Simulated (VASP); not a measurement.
# Si18N24Cl (a cell with a defect) in VASP: relaxation of the atoms with PBE

Aim: the relaxation of the atoms of Si18N24Cl (a cell with a defect) with PBE.

All numbers are computed with VASP 6.6.1; they aren't measurements. Logs are shortened: lines on timing, memory, paths and dates and some standing lists are left out, and cuts for length are marked.

**1. The cell of the first run**

The cell holds a defect, 43 atoms: a = 7.663 Å, b = 7.663 Å, c = 8.778 Å, α = 90.00°, β = 90.00°, γ = 120.00°.

**2. Relaxation of the atoms, PBE**

INCAR

```
SYSTEM = Si18N24Cl
ALGO = Normal ; EDIFF = 1E-7
EDIFFG = -0.03 ; ENCUT = 520
GGA = PE ; GGA_COMPAT = .FALSE.
IBRION = 2 ; ISIF = 2
ISMEAR = -1 ; LASPH = .TRUE.
LCHARG = .FALSE. ; LREAL = Auto
LWAVE = .FALSE. ; NELECT = 198.0
NELM = 120 ; NELMIN = 4
NSW = 100 ; PREC = Accurate
SIGMA = 0.01
```

KPOINTS

```
Automatic mesh
0
Gamma
  1 1 1
  0.25 0.25 0.25
```

POSCAR

```
Si18N24Cl
1.0
    7.6633883300      0.0000000000      0.0000000000
   -3.8316941700      6.6366889800      0.0000000000
    0.0000000000      0.0000000000      8.7784169900
Si N Cl
18 24 1
Direct
    0.2310993400      0.8249884700      0.2500000000
    0.4061108600      0.2310993400      0.0833333300
    0.8249884700      0.5938891400      0.0833333300
    0.1750115300      0.4061108600      0.2500000000
    0.5938891400      0.7689006600      0.2500000000
    0.7689006600      0.1750115300      0.0833333300
    0.2310993400      0.8249884700      0.5833333300
    0.4061108600      0.2310993400      0.4166666700
    0.8249884700      0.5938891400      0.4166666700
    0.1750115300      0.4061108600      0.5833333300
    0.5938891400      0.7689006600      0.5833333300
    0.7689006600      0.1750115300      0.4166666700
    0.2310993400      0.8249884700      0.9166666700
    0.4061108600      0.2310993400      0.7500000000
    0.8249884700      0.5938891400      0.7500000000
    0.1750115300      0.4061108600      0.9166666700
    0.5938891400      0.7689006600      0.9166666700
    0.7689006600      0.1750115300      0.7500000000
    0.3333333300      0.6666666700      0.2500000000
    0.6666666700      0.3333333300      0.0833333300
    0.9691753800      0.6699950300      0.2500000000
    0.2991803500      0.9691753800      0.0833333300
    0.6699950300      0.7008196500      0.0833333300
    0.3300049700      0.2991803500      0.2500000000
    0.0308246200      0.3300049700      0.0833333300
    0.7008196500      0.0308246200      0.2500000000
    0.3333333300      0.6666666700      0.5833333300
    0.6666666700      0.3333333300      0.4166666700
    0.9691753800      0.6699950300      0.5833333300
    0.2991803500      0.9691753800      0.4166666700
    0.6699950300      0.7008196500      0.4166666700
    0.3300049700      0.2991803500      0.5833333300
    0.0308246200      0.3300049700      0.4166666700
    0.7008196500      0.0308246200      0.5833333300
    0.3333333300      0.6666666700      0.9166666700
    0.6666666700      0.3333333300      0.7500000000
    0.9691753800      0.6699950300      0.9166666700
    0.2991803500      0.9691753800      0.7500000000
    0.6699950300      0.7008196500      0.7500000000
    0.3300049700      0.2991803500      0.9166666700
    0.0308246200      0.3300049700      0.7500000000
    0.7008196500      0.0308246200      0.9166666700
    0.0000000000      0.0000000000      0.6666670000
```

Potentials or basis: VASP PAW PBE potentials, release 64 (Si, N, Cl).

Run with:

```
cat potpaw_PBE.64/Si/POTCAR potpaw_PBE.64/N/POTCAR potpaw_PBE.64/Cl/POTCAR > POTCAR
mpirun -np 1 vasp_std > vasp.out
```

OUTCAR:

```text
SYSTEM = Si18N24Cl
   EDIFF = 1E-7
   EDIFFG = -0.03
   ENCUT = 520
   GGA = PE
   IBRION = 2
   ISIF = 2
   ISMEAR = -1
   LASPH = .TRUE.
   LREAL = Auto
   NELECT = 198.0
   NELM = 120
   NELMIN = 4
   NSW = 100
   PREC = Accurate

 ion  position               nearest neighbor table
   1  0.231  0.825  0.250-  19 1.74  21 1.75  22 1.75  30 1.75   7 2.93  13 2.93   5 3.02   4 3.02
                             9 3.07   3 3.07   2 3.07   8 3.07
   2  0.406  0.231  0.083-  20 1.74  22 1.75  40 1.75  24 1.75  14 2.93   8 2.93   6 3.02   3 3.02
                            16 3.07   4 3.07  13 3.07   1 3.07
   3  0.825  0.594  0.083-  20 1.74  23 1.75  37 1.75  21 1.75  15 2.93   9 2.93   2 3.02   6 3.02
                            17 3.07   5 3.07  13 3.07   1 3.07
   4  0.175  0.406  0.250-  19 1.74  24 1.75  25 1.75  33 1.75  10 2.93  16 2.93   5 3.02   1 3.02
                             2 3.07   8 3.07  12 3.07   6 3.07
   5  0.594  0.769  0.250-  19 1.74  26 1.75  23 1.75  31 1.75  11 2.93  17 2.93   1 3.02   4 3.02
                             3 3.07   9 3.07  12 3.07   6 3.07
   6  0.769  0.175  0.083-  20 1.74  25 1.75  42 1.75  26 1.75  18 2.93  12 2.93   2 3.02   3 3.02
                            16 3.07  17 3.07   4 3.07   5 3.07
   7  0.231  0.825  0.583-  27 1.74  29 1.75  30 1.75  38 1.75  43 2.80   1 2.93  13 2.93  11 3.02
                            10 3.02   9 3.07   8 3.07  15 3.07  14 3.07
   8  0.406  0.231  0.417-  28 1.74  30 1.75  32 1.75  24 1.75  14 2.93   2 2.93  12 3.02   9 3.02
                            10 3.07   4 3.07   7 3.07   1 3.07
   9  0.825  0.594  0.417-  28 1.74  31 1.75  29 1.75  21 1.75  15 2.93   3 2.93   8 3.02  12 3.02
[... 41 lines left out ...]
  41  0.031  0.330  0.750-  18 1.75  16 1.75  10 1.75
  42  0.701  0.031  0.917-  17 1.75   6 1.75  18 1.75
  43  0.000  0.000  0.667-  15 2.80  14 2.80  18 2.80  10 2.80  11 2.80   7 2.80

  LATTYP: Found a hexagonal cell.
 ALAT       =     7.6633883300
 C/A-ratio  =     1.1455007383

  Lattice vectors:

 A1 = (   7.6633883300,   0.0000000000,   0.0000000000)
 A2 = (  -3.8316941700,   6.6366889800,   0.0000000000)
 A3 = (   0.0000000000,   0.0000000000,   8.7784169900)

Analysis of symmetry for initial positions (statically):
=====================================================================
 Subroutine PRICEL returns:
 Original cell was already a primitive cell.

 Routine SETGRP: Setting up the symmetry group for a
 hexagonal supercell.

 Subroutine GETGRP returns: Found  6 space group operations
 (whereof  3 operations were pure point group operations)
 out of a pool of 24 trial point group operations.

The static configuration has the point symmetry C_3 .
 The point group associated with its full space group is S_6 .

Analysis of symmetry for dynamics (positions and initial velocities):
=====================================================================
 Subroutine PRICEL returns:
 Original cell was already a primitive cell.

 Routine SETGRP: Setting up the symmetry group for a
 hexagonal supercell.

 Subroutine GETGRP returns: Found  6 space group operations
 (whereof  3 operations were pure point group operations)
 out of a pool of 24 trial point group operations.

The dynamic configuration has the point symmetry C_3 .
 The point group associated with its full space group is S_6 .

 Subroutine INISYM returns: Found  6 space group operations
 (whereof  3 operations are pure point group operations),
 and found     1 'primitive' translations

----------------------------------------------------------------------------------------

                                     Primitive cell

  volume of cell :     446.4661

  direct lattice vectors                    reciprocal lattice vectors
     7.663388330  0.000000000  0.000000000     0.130490582  0.075338772  0.000000000
    -3.831694170  6.636688980  0.000000000     0.000000000  0.150677545  0.000000000
     0.000000000  0.000000000  8.778416990     0.000000000  0.000000000  0.113915755

  length of vectors
     7.663388330  7.663388339  8.778416990     0.150677545  0.150677545  0.113915755

  position of ions in fractional coordinates (direct lattice)
     0.231099340  0.824988470  0.250000000
     0.406110860  0.231099340  0.083333330
     0.824988470  0.593889140  0.083333330
     0.175011530  0.406110860  0.250000000
     0.593889140  0.768900660  0.250000000
     0.768900660  0.175011530  0.083333330
[... 108 lines left out ...]
 Found      2 irreducible k-points:

 Following reciprocal coordinates:
            Coordinates               Weight
  0.250000  0.250000  0.250000      6.000000
 -0.250000  0.500000  0.250000      6.000000
   k-points           NKPTS =      2   k-points in BZ     NKDIM =      2   number of bands    NBANDS=    121
   number of dos      NEDOS =    301   number of ions     NIONS =     43
   total plane-waves  NPLWV = 252000
   dimension x,y,z NGX =    60 NGY =   60 NGZ =   70
   dimension x,y,z NGXF=   120 NGYF=  120 NGZF=  140
   ions per type =              18  24   1
   NGX,Y,Z   is equivalent  to a cutoff of  13.02, 13.02, 13.26 a.u.
   NGXF,Y,Z  is equivalent  to a cutoff of  26.03, 26.03, 26.51 a.u.
 SYSTEM =  Si18N24Cl
   PREC   = accura    normal or accurate (medium, high low for compatibility)
   ISTART =      0    job   : 0-new  1-cont  2-samecut
   ICHARG =      2    charge: 1-file 2-atom 10-const
   ISPIN  =      1    spin polarized calculation?
   LNONCOLLINEAR =      F non collinear calculations
   LSORBIT =      F    spin-orbit coupling
   LASPH  =      T    aspherical Exc in radial PAW
   ENCUT  =  520.0 eV  38.22 Ry    6.18 a.u.  14.25 14.25 16.32*2*pi/ulx,y,z
   NELM   =    120;   NELMIN=  4; NELMDL= -5     # of ELM steps
   EDIFF  = 0.1E-06   stopping-criterion for ELM
   LREAL  =      T    real-space projection
   EDIFFG = -.3E-01   stopping-criterion for IOM
   NSW    =    100    number of steps for IOM
   IBRION =      2    ionic relax: 0-MD 1-quasi-New 2-CG
   NFREE  =      1    steps in history (QN), initial steepest desc. (CG)
   ISIF   =      2    stress and relaxation
   ISYM   =      2    0-nonsym 1-usesym 2-fastsym
   POTIM  = 0.5000    time-step for ionic-motion
   TEBEG  =    0.0;   TEEND  =   0.0 temperature during run
   PSTRESS=    0.0 pullay stress
   NELECT =     198.0000    total number of electrons
   NUPDOWN=      -1.0000    fix difference up-down
   EMIN   =  10.00;   EMAX   =-10.00  energy-range for DOS
   EFERMI =   0.00;   METHOD = LEGACY
   ISMEAR =    -1;   SIGMA  =   0.01  broadening in eV -4-tet -1-fermi 0-gaus
   EFERMI_NEDOS =   21; number of points for ismear=-14 and -15
   IALGO  =     38    algorithm
   IMIX   =      4    mixing-type and parameters
     AMIX     =   0.40;   BMIX     =  1.00
     AMIX_MAG =   1.60;   BMIX_MAG =  1.00
  volume/ion in A,a.u.               =      10.38        70.07
  Fermi-wavevector in a.u.,A,eV,Ry     =   1.248438  2.359206 21.206013  1.558598
  Thomas-Fermi vector in A             =   2.382525
   LORBIT       =      0    0 simple, 1 ext, 2 COOP (PROOUT), +10 PAW based schemes
   GGA     = PE    functional components
   LHFCALC =     F    Hartree Fock is set to
   AEXX    =    0.0000 exact exchange contribution
   IVDW    =     0    specifies the selected vdW correction
   LEPSILON=     F    determine dielectric tensor
   LRPA    =     F    only Hartree local field effects (RPA)
 conjugate gradient relaxation of ions
 non-spin polarized calculation
  energy-cutoff  :      520.00
  volume of cell :      446.47
 maximum number of plane-waves:     12026
 NGX is ok and might be reduce to    60
   NGX = 29   NGY = 29   NGZ = 33

--------------------------------------- Ionic step        1  -------------------------------------------

 number of electron     197.9999994 magnetization

 Free energy of the ion-electron system (eV)
  ---------------------------------------------------
  ext. energy  EPLUGINS =         0.00000000
  ---------------------------------------------------
  free energy    TOTEN  =      -348.78624068 eV

  energy without entropy =     -348.78494532  energy(sigma->0) =     -348.78559300

------------------------ aborting loop because EDIFF is reached ----------------------------------------

  FORCE on cell =-STRESS in cart. coord.  units (eV):
  Direction    XX          YY          ZZ          XY          YZ          ZX
  --------------------------------------------------------------------------------------
  -------------------------------------------------------------------------------------
  Total       -0.0390501     -0.0390501     -7.6347308      0.0000000     -0.0000000      0.0000000
  in kB       -0.1401341     -0.1401341    -27.3978073      0.0000000     -0.0000000      0.0000000
  external PRESSURE =      -9.2260252 kB  Pullay stress =       0.0000000 kB
[... 212 lines left out ...]
  FREE ENERGIE OF THE ION-ELECTRON SYSTEM (eV)
  ---------------------------------------------------
  free  energy   TOTEN  =      -348.9924496143 eV

  energy  without entropy=     -348.9919509321  energy(sigma->0) =     -348.99220027

[... ionic steps 4 to 11 ...]

--------------------------------------- Ionic step       12  -------------------------------------------

 number of electron     197.9999998 magnetization

------------------------ aborting loop because EDIFF is reached ----------------------------------------
[... 149 lines left out ...]
--------------------------------------- Ionic step       14  -------------------------------------------

 number of electron     197.9999997 magnetization

 Free energy of the ion-electron system (eV)
  ---------------------------------------------------
  ext. energy  EPLUGINS =         0.00000000
  ---------------------------------------------------
  free energy    TOTEN  =      -349.18358771 eV

  energy without entropy =     -349.18240523  energy(sigma->0) =     -349.18299647

 E-fermi :   6.7208     XC(G=0): -10.9303

 val. band max:        6.6747761924   @ k =   0.2500   0.2500   0.2500
 cond. band min:       6.7708759484   @ k =  -0.2500   0.5000   0.2500
 fundamental gap:      0.0960997561
 Fermi energy:         6.7208412886

 k-point     1 :       0.2500    0.2500    0.2500
  band No.  band energies     occupation
      1     -10.8097      2.00000
      2     -10.3205      2.00000
      3     -10.2909      2.00000
      4     -10.1198      2.00000
      5      -9.6885      2.00000
      6      -9.6258      2.00000
[... 103 lines left out ...]
    110      12.7905      0.00000
    111      12.8020      0.00000

 k-point     2 :      -0.2500    0.5000    0.2500
  band No.  band energies     occupation
      1     -10.8098      2.00000
      2     -10.3207      2.00000
      3     -10.2906      2.00000
      4     -10.1206      2.00000
      5      -9.6889      2.00000
      6      -9.6198      2.00000
[... 103 lines left out ...]
    110      12.6749      0.00000
    111      12.8020      0.00000
 [bands above 111 left out]

------------------------ aborting loop because EDIFF is reached ----------------------------------------

  FORCE on cell =-STRESS in cart. coord.  units (eV):
  Direction    XX          YY          ZZ          XY          YZ          ZX
  --------------------------------------------------------------------------------------
  -------------------------------------------------------------------------------------
  Total       -2.0640334     -2.0640334     -9.7385554      0.0000000      0.0000000      0.0000000
  in kB       -7.4069396     -7.4069396    -34.9475405      0.0000002      0.0000000      0.0000000
  external PRESSURE =     -16.5871399 kB  Pullay stress =       0.0000000 kB
[... 58 lines left out ...]
  FREE ENERGIE OF THE ION-ELECTRON SYSTEM (eV)
  ---------------------------------------------------
  free  energy   TOTEN  =      -349.1835877130 eV

  energy  without entropy=     -349.1824052304  energy(sigma->0) =     -349.18299647

 reached required accuracy - stopping structural energy minimisation
```

It took 71 min on 1 thread of Intel Xeon 8259CL, shared host; peak memory 0.65 GiB.

Results:

- Free energy: -349.1836 eV
- Energy gained by relaxing: 9.2 meV/atom
- Ionic steps: 14
- Largest force after relaxing: 0.030 eV/Å

Forces on the atoms (eV/Å):
```
Si   0.008  0.007 -0.010
Si  -0.002  0.011  0.010
Si   0.011 -0.004  0.010
Si  -0.011  0.004 -0.010
Si   0.002 -0.011 -0.010
Si  -0.008 -0.007  0.010
Si   0.013 -0.007  0.013
Si  -0.007  0.023  0.017
Si   0.024 -0.006  0.017
Si  -0.001  0.015  0.013
Si  -0.012 -0.008  0.013
Si  -0.017 -0.017  0.017
Si   0.017  0.017 -0.017
Si   0.012  0.008 -0.013
Si   0.001 -0.015 -0.013
Si  -0.024  0.006 -0.017
Si   0.007 -0.023 -0.017
Si  -0.013  0.007 -0.013
N    0.000  0.000  0.007
N    0.000  0.000 -0.007
N    0.020 -0.012 -0.007
N    0.020  0.011  0.007
N   -0.001 -0.023  0.007
N    0.001  0.023 -0.007
N   -0.020  0.012  0.007
N   -0.020 -0.011 -0.007
N    0.000  0.000  0.010
N    0.000  0.000  0.010
N   -0.006  0.003 -0.013
N    0.016 -0.004 -0.010
N   -0.012 -0.012 -0.010
N    0.000 -0.007 -0.013
N   -0.004  0.016 -0.010
N    0.006  0.003 -0.013
N    0.000  0.000 -0.010
N    0.000  0.000 -0.010
N    0.004 -0.016  0.010
N   -0.006 -0.003  0.013
N    0.000  0.007  0.013
N    0.012  0.012  0.010
N    0.006 -0.003  0.013
N   -0.016  0.004  0.010
Cl   0.000  0.000  0.000
```

The path:
```
step  energy change (eV)  largest force (eV/Å)  pressure (GPa)
   1              0.0000                0.9480           -0.92
   2             -0.0543                1.3085           -0.95
   3             -0.2062                0.7115           -1.04
   4             -0.3413                0.3738           -1.29
   5             -0.3413                0.3763           -1.29
   6             -0.3762                0.2496           -1.50
   7             -0.3801                0.1418           -1.45
   8             -0.3883                0.1124           -1.51
   9             -0.3884                0.1204           -1.52
  10             -0.3935                0.0735           -1.56
  11             -0.3935                0.0810           -1.57
  12             -0.3957                0.0476           -1.61
  13             -0.3960                0.0686           -1.63
  14             -0.3973                0.0298           -1.66
```

Final structure:
```yaml
crystal:
  lattice:
    - [7.66339, 0.00000, 0.00000]
    - [-3.83169, 6.63669, 0.00000]
    - [0.00000, 0.00000, 8.77842]
  atoms:
    - { symbol: Si, position: [0.23207, 0.82587, 0.24999] }
    - { symbol: Si, position: [0.40620, 0.23207, 0.08335] }
    - { symbol: Si, position: [0.82587, 0.59380, 0.08335] }
    - { symbol: Si, position: [0.17413, 0.40620, 0.24999] }
    - { symbol: Si, position: [0.59380, 0.76793, 0.24999] }
    - { symbol: Si, position: [0.76793, 0.17413, 0.08335] }
    - { symbol: Si, position: [0.23599, 0.82646, 0.58191] }
    - { symbol: Si, position: [0.40740, 0.23330, 0.41468] }
    - { symbol: Si, position: [0.82590, 0.59260, 0.41468] }
    - { symbol: Si, position: [0.17354, 0.40953, 0.58191] }
    - { symbol: Si, position: [0.59047, 0.76401, 0.58191] }
    - { symbol: Si, position: [0.76670, 0.17410, 0.41468] }
    - { symbol: Si, position: [0.23330, 0.82590, 0.91866] }
    - { symbol: Si, position: [0.40953, 0.23599, 0.75142] }
    - { symbol: Si, position: [0.82646, 0.59047, 0.75142] }
    - { symbol: Si, position: [0.17410, 0.40740, 0.91866] }
    - { symbol: Si, position: [0.59260, 0.76670, 0.91866] }
    - { symbol: Si, position: [0.76401, 0.17354, 0.75142] }
    - { symbol: N, position: [0.33333, 0.66667, 0.25096] }
    - { symbol: N, position: [0.66667, 0.33333, 0.08237] }
    - { symbol: N, position: [0.97039, 0.67008, 0.24962] }
    - { symbol: N, position: [0.30031, 0.97039, 0.08371] }
    - { symbol: N, position: [0.67008, 0.69969, 0.08371] }
    - { symbol: N, position: [0.32992, 0.30031, 0.24962] }
    - { symbol: N, position: [0.02961, 0.32992, 0.08371] }
    - { symbol: N, position: [0.69969, 0.02961, 0.24962] }
    - { symbol: N, position: [0.33333, 0.66667, 0.58177] }
    - { symbol: N, position: [0.66667, 0.33333, 0.41552] }
    - { symbol: N, position: [0.97140, 0.65805, 0.58334] }
    - { symbol: N, position: [0.29882, 0.97104, 0.41712] }
    - { symbol: N, position: [0.67221, 0.70118, 0.41712] }
    - { symbol: N, position: [0.34195, 0.31334, 0.58334] }
    - { symbol: N, position: [0.02896, 0.32779, 0.41712] }
    - { symbol: N, position: [0.68666, 0.02860, 0.58334] }
    - { symbol: N, position: [0.33333, 0.66667, 0.91781] }
    - { symbol: N, position: [0.66667, 0.33333, 0.75157] }
    - { symbol: N, position: [0.97104, 0.67221, 0.91621] }
    - { symbol: N, position: [0.31334, 0.97140, 0.74999] }
    - { symbol: N, position: [0.65805, 0.68666, 0.74999] }
    - { symbol: N, position: [0.32779, 0.29882, 0.91621] }
    - { symbol: N, position: [0.02860, 0.34195, 0.74999] }
    - { symbol: N, position: [0.70118, 0.02896, 0.91621] }
    - { symbol: Cl, position: [0.00000, 0.00000, 0.66667] }
```

Caveat: the cell carries a net charge on a neutralising background, which shifts energy and pressure; the cell is charged against a uniform background, so pressure and absolute levels hang on convention.
